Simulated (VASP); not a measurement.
# Si30O (a cell with a defect) in VASP: notebook

Si30O (a cell with a defect) is run at these levels: PBE; tasks: single point.

All numbers are computed with VASP 6.6.1; they aren't measurements. Logs are shortened: lines on timing, memory, paths and dates and some standing lists are left out, and cuts for length are marked.

## (1) The cell of the first run

The cell holds a defect, 31 atoms: a = 9.474 Å, b = 9.474 Å, c = 9.474 Å, α = 109.47°, β = 109.47°, γ = 109.47°.

## (2) Single point, PBE

INCAR reads:

```
PREC = Accurate ; ENCUT = 520
EDIFF = 1E-6 ; ISMEAR = -1
SIGMA = 0.01 ; LREAL = Auto
LASPH = T ; NELM = 120
ALGO = Normal ; ISIF = 2
LWAVE = F ; LCHARG = F
GGA = PE ; NELECT = 124.0
NBANDS = 84 ; GGA_COMPAT = F
```

KPOINTS reads:

```
Automatic mesh
0
Gamma
  1 1 1
```

POSCAR reads:

```
Si30O
1.0
   -5.4697269702      5.4697269702      5.4697269702
    5.4697269702     -5.4697269702      5.4697269702
    5.4697269702      5.4697269702     -5.4697269702
Si O
30 1
Direct
   -0.0030880138     -0.0020537694      0.2453134997
   -0.0029792762      0.2450201105     -0.0014697880
   -0.0044596030      0.4998299023      0.7498027704
   -0.0043214194      0.7496015920      0.5005002201
    0.2451823488     -0.0024459824     -0.0019706863
    0.2518778087      0.2529039035      0.7548713111
    0.2517215227      0.7545608677      0.2531466215
    0.4990469893      0.0018869544      0.7473998542
    0.5109956961      0.2831346331      0.5001741512
    0.5111816375      0.4998558424      0.2830976147
    0.4987665753      0.7467267194      0.0018352480
    0.7474382477      0.0020808011      0.5002976105
    0.7459279470      0.2501005260      0.2506772900
    0.7474500724      0.4998825763      0.0025466705
    0.7275593770      0.7163799036      0.7168251337
   -0.0014340712      0.0027243298      0.5001229135
   -0.0163948195      0.2385457718      0.2390373496
   -0.0014302580      0.4997036007      0.0030511398
   -0.0050870695      0.7468889450      0.7474154045
    0.2557774878      0.0172766692      0.2556746508
    0.2557870878      0.2552351065      0.0176066715
    0.2449063357      0.4997945084      0.7615772464
    0.2450841892      0.7617922792      0.5003911431
    0.4956599211     -0.0030048425     -0.0026455762
    0.5005461719      0.2620693601      0.7448237019
    0.5003557774      0.7444567724      0.2621614975
    0.7383477838     -0.0178317030      0.7381486325
    0.7479833493      0.2528233103      0.5003309519
    0.7484489481      0.4998708709      0.2534957622
    0.7383028344      0.7376449330     -0.0174042810
    0.5612458158      0.4996807876      0.5001288306
```

Potentials or basis: VASP PAW PBE potentials, release 64 (Si, O).

On the command line:

```bash
> cat potpaw_PBE.64/Si/POTCAR potpaw_PBE.64/O/POTCAR > POTCAR
> mpirun -np 1 vasp_gam > vasp.out
```

OUTCAR:

```text
PREC = Accurate
   ENCUT = 520
   EDIFF = 1E-6
   ISMEAR = -1
   LREAL = Auto
   LASPH = T
   NELM = 120
   ISIF = 2
   GGA = PE
   NELECT = 124.0

 ion  position               nearest neighbor table
   1  0.997  0.998  0.245-  17 2.34  20 2.36  16 2.39  30 2.47
   2  0.997  0.245  0.999-  17 2.34  21 2.36  18 2.39  27 2.47
   3  0.996  0.500  0.750-  22 2.33  28 2.35  19 2.35  18 2.39
   4  0.996  0.750  0.501-  23 2.33  29 2.35  19 2.35  16 2.39
   5  0.245  0.998  0.998-  20 2.35  21 2.35  19 2.37  24 2.38
   6  0.252  0.253  0.755-  22 2.34  25 2.36  16 2.39  21 2.47
[... 8 lines left out ...]
  15  0.728  0.716  0.717-  31 1.95  19 2.36  27 2.42  30 2.42
  16  0.999  0.003  0.500-  12 2.38   4 2.39   1 2.39   6 2.39
  17  0.984  0.239  0.239-  13 2.33   1 2.34   2 2.34
  18  0.999  0.500  0.003-  14 2.38   3 2.39   2 2.39   7 2.39
  19  0.995  0.747  0.747-   3 2.35   4 2.35  15 2.36   5 2.37
  20  0.256  0.017  0.256-   5 2.35   1 2.36   9 2.42   7 2.47
  21  0.256  0.255  0.018-   5 2.35   2 2.36  10 2.42   6 2.47
  22  0.245  0.500  0.762-   3 2.33   6 2.34  11 2.34
  23  0.245  0.762  0.500-   4 2.33   8 2.34   7 2.34
  24  0.496  0.997  0.997-   5 2.38  13 2.39   8 2.39  11 2.40
  25  0.501  0.262  0.745-  14 2.35   6 2.36   9 2.42   8 2.47
  26  0.500  0.744  0.262-  12 2.35   7 2.36  10 2.42  11 2.47
  27  0.738  0.982  0.738-  12 2.35   8 2.36  15 2.42   2 2.47
  28  0.748  0.253  0.500-   3 2.35  13 2.35   9 2.36  12 2.37
  29  0.748  0.500  0.253-   4 2.35  13 2.35  10 2.36  14 2.37
  30  0.738  0.738  0.983-  14 2.35  11 2.36  15 2.42   1 2.47
  31  0.561  0.500  0.500-   9 1.95  15 1.95  10 1.95

  LATTYP: Found a body centered cubic cell.
 ALAT       =    10.9394539404

  Lattice vectors:

 A1 = (  -5.4697269702,   5.4697269702,   5.4697269702)
 A2 = (   5.4697269702,  -5.4697269702,   5.4697269702)
 A3 = (   5.4697269702,   5.4697269702,  -5.4697269702)

Analysis of symmetry for initial positions (statically):
=====================================================================
 Subroutine PRICEL returns:
 Original cell was already a primitive cell.

 Routine SETGRP: Setting up the symmetry group for a
 body centered cubic supercell.

 Subroutine GETGRP returns: Found  1 space group operations
 (whereof  1 operations were pure point group operations)
 out of a pool of 48 trial point group operations.

The static configuration has the point symmetry C_1 .

Analysis of symmetry for dynamics (positions and initial velocities):
=====================================================================
[... 150 lines left out ...]
   ISIF   =      2    stress and relaxation
   ISYM   =      2    0-nonsym 1-usesym 2-fastsym
   POTIM  = 0.5000    time-step for ionic-motion
   TEBEG  =    0.0;   TEEND  =   0.0 temperature during run
   PSTRESS=    0.0 pullay stress
   NELECT =     124.0000    total number of electrons
   NUPDOWN=      -1.0000    fix difference up-down
   EMIN   =  10.00;   EMAX   =-10.00  energy-range for DOS
   EFERMI =   0.00;   METHOD = LEGACY
   ISMEAR =    -1;   SIGMA  =   0.01  broadening in eV -4-tet -1-fermi 0-gaus
   EFERMI_NEDOS =   21; number of points for ismear=-14 and -15
   IALGO  =     38    algorithm
   IMIX   =      4    mixing-type and parameters
     AMIX     =   0.40;   BMIX     =  1.00
     AMIX_MAG =   1.60;   BMIX_MAG =  1.00
  volume/ion in A,a.u.               =      21.12       142.49
  Fermi-wavevector in a.u.,A,eV,Ry     =   0.940221  1.776759 12.027750  0.884015
  Thomas-Fermi vector in A             =   2.067611
   LORBIT       =      0    0 simple, 1 ext, 2 COOP (PROOUT), +10 PAW based schemes
   GGA     = PE    functional components
   LHFCALC =     F    Hartree Fock is set to
   AEXX    =    0.0000 exact exchange contribution
   IVDW    =     0    specifies the selected vdW correction
   LEPSILON=     F    determine dielectric tensor
   LRPA    =     F    only Hartree local field effects (RPA)
 non-spin polarized calculation
  energy-cutoff  :      520.00
  volume of cell :      654.57
 maximum number of plane-waves:      8775
 NGX is ok and might be reduce to    70
   NGX = 35   NGY = 35   NGZ = 35

 number of electron     123.9999998 magnetization

 Free energy of the ion-electron system (eV)
  ---------------------------------------------------
  ext. energy  EPLUGINS =         0.00000000
  ---------------------------------------------------
  free energy    TOTEN  =      -173.54073783 eV

  energy without entropy =     -173.54072415  energy(sigma->0) =     -173.54073099

 E-fermi :   5.1166     XC(G=0):  -9.0417

 val. band max:        5.0124082888   @ k =   0.0000   0.0000   0.0000
 cond. band min:       5.2207303828   @ k =   0.0000   0.0000   0.0000
 fundamental gap:      0.2083220940
 Fermi energy:         5.1165693349

 k-point     1 :       0.0000    0.0000    0.0000
  band No.  band energies     occupation
      1     -15.0886      2.00000
      2      -6.4093      2.00000
      3      -4.8831      2.00000
      4      -4.8807      2.00000
      5      -4.6545      2.00000
      6      -4.6534      2.00000
[... 66 lines left out ...]
     73       7.4551      0.00000
     74       7.6229      0.00000
 [bands above 74 left out]

------------------------ aborting loop because EDIFF is reached ----------------------------------------

  FORCE on cell =-STRESS in cart. coord.  units (eV):
  Direction    XX          YY          ZZ          XY          YZ          ZX
  --------------------------------------------------------------------------------------
  -------------------------------------------------------------------------------------
  Total      -25.2870007    -25.3038393    -25.2855017     -6.5960275      6.5852315     -6.5732000
  in kB      -61.8943442    -61.9355596    -61.8906753    -16.1449276     16.1185027    -16.0890533
  external PRESSURE =     -61.9068597 kB  Pullay stress =       0.0000000 kB

 VOLUME and BASIS-vectors are now :
 -----------------------------------------------------------------------------
  energy-cutoff  :      520.00
  volume of cell :      654.57
      direct lattice vectors                 reciprocal lattice vectors
    -5.469726970  5.469726970  5.469726970     0.000000000  0.091412241  0.091412241
     5.469726970 -5.469726970  5.469726970     0.091412241  0.000000000  0.091412241
     5.469726970  5.469726970 -5.469726970     0.091412241  0.091412241  0.000000000

 POSITION                                       TOTAL-FORCE (eV/Angst)
 -----------------------------------------------------------------------------------
      1.34745      1.33614      9.56953         0.017715      0.023968     -0.198661
      1.34845      9.57493      1.33194         0.012974     -0.198317      0.023585
      1.38982      6.81262      4.07805        -0.036074      0.027449      0.037124
      1.39163      4.08357      6.80861        -0.035550      0.038772      0.025650
      9.57422      1.34368      1.33848         0.000404     -0.148287     -0.140915
      4.13455      4.12333     -1.36792        -0.025358     -0.014103     -0.214044
[... 23 lines left out ...]
      5.37093      5.37813      2.69850         0.064673     -0.059097      0.330568
      2.39882      3.07231      3.06741        -0.032053      0.033161      0.032707
 -----------------------------------------------------------------------------------
    total drift:                               -0.008504      0.010655      0.000643

  FREE ENERGIE OF THE ION-ELECTRON SYSTEM (eV)
  ---------------------------------------------------
  free  energy   TOTEN  =      -173.5407378291 eV

  energy  without entropy=     -173.5407241547  energy(sigma->0) =     -173.54073099
```

OSZICAR:

```text
N       E                     dE             d eps       ncg     rms          rms(c)
DAV:   1     0.630431801488E+03    0.63043E+03   -0.53848E+04   168   0.128E+03
DAV:   2    -0.906237201175E+02   -0.72106E+03   -0.67519E+03   212   0.215E+02
DAV:   3    -0.173398226121E+03   -0.82775E+02   -0.77666E+02   208   0.648E+01
DAV:   4    -0.176843509908E+03   -0.34453E+01   -0.34125E+01   200   0.147E+01
DAV:   5    -0.176942765834E+03   -0.99256E-01   -0.98943E-01   208   0.277E+00    0.192E+01
DAV:   6    -0.174273255082E+03    0.26695E+01   -0.66278E+00   200   0.757E+00    0.114E+01
DAV:   7    -0.173562135595E+03    0.71112E+00   -0.22676E+00   208   0.429E+00    0.378E+00
DAV:   8    -0.173532661391E+03    0.29474E-01   -0.59111E-01   200   0.188E+00    0.124E+00
DAV:   9    -0.173533516512E+03   -0.85512E-03   -0.91235E-02   256   0.101E+00    0.550E-01
DAV:  10    -0.173538178644E+03   -0.46621E-02   -0.24077E-02   192   0.401E-01    0.337E-01
DAV:  11    -0.173540569969E+03   -0.23913E-02   -0.94124E-03   240   0.307E-01    0.189E-01
DAV:  12    -0.173540468831E+03    0.10114E-03   -0.26699E-03   280   0.196E-01    0.599E-02
DAV:  13    -0.173540755653E+03   -0.28682E-03   -0.13234E-03   200   0.893E-02    0.530E-02
DAV:  14    -0.173540721428E+03    0.34225E-04   -0.27242E-04   272   0.632E-02    0.843E-03
DAV:  15    -0.173540736839E+03   -0.15411E-04   -0.12390E-04   192   0.254E-02    0.121E-02
DAV:  16    -0.173540737829E+03   -0.99028E-06   -0.50770E-06   216   0.593E-03
   1 F= -.17354074E+03 E0= -.17354073E+03  d E =-.136744E-04
```

stdout:

```text
POSCAR found type information on POSCAR SiO
 POSCAR found :  2 types and      31 ions
 scaLAPACK will be used
 LDA part: xc-table for (Slater+PW92), standard interpolation
 POSCAR, INCAR and KPOINTS ok, starting setup
 FFT: planning ... GRIDC
 FFT: planning ... GRID_SOFT
 FFT: planning ... GRID
 WAVECAR not read
 entering main loop
 the old and the new charge density differ
 old charge density:   126.00000 new  124.00000
    0.192E+01
```

Wall time 2.6 min (1 thread of Intel Xeon 8481C, shared host); peak memory 0.63 GiB.

What came out:

* Free energy: -173.5407 eV
* Largest force: 0.381 eV/Å

Forces on the atoms (eV/Å):
```
Si   0.018  0.024 -0.199
Si   0.013 -0.198  0.024
Si  -0.036  0.027  0.037
Si  -0.036  0.039  0.026
Si   0.000 -0.148 -0.141
Si  -0.025 -0.014 -0.214
Si  -0.025 -0.199 -0.016
Si   0.202  0.024 -0.018
Si   0.122 -0.119 -0.291
Si   0.128 -0.293 -0.131
Si   0.209 -0.018  0.031
Si   0.141 -0.147  0.006
Si  -0.023  0.040  0.034
Si   0.141  0.022 -0.143
Si   0.288 -0.118 -0.123
Si  -0.085  0.090  0.350
Si   0.259 -0.016 -0.018
Si  -0.081  0.346  0.086
Si  -0.238  0.095  0.098
Si   0.056  0.329 -0.056
Si   0.049 -0.056  0.333
Si   0.022 -0.274 -0.021
Si   0.017 -0.020 -0.265
Si  -0.360  0.089  0.085
Si  -0.332 -0.058 -0.062
Si  -0.333 -0.052 -0.052
Si   0.067  0.328 -0.050
Si  -0.098  0.092  0.231
Si  -0.096  0.213  0.095
Si   0.065 -0.059  0.331
O   -0.032  0.033  0.033
```

Levels at points of the mesh, in eV from the Fermi level:
| k point | band 60 | band 61 | band 62 | band 63 | band 64 | band 65 |
| --- | --- | --- | --- | --- | --- | --- |
| (0.00, 0.00, 0.00) | -0.43 | -0.43 | -0.10 | 0.10 | 0.66 | 0.66 |

Caveat: the k points lie up to 0.81 Å⁻¹ apart, too coarse for converged energies, forces and pressures; the cell carries a net charge on a neutralising background, which shifts energy and pressure; the cell is charged against a uniform background, so pressure and absolute levels hang on convention.

[end of part 1 of 2]
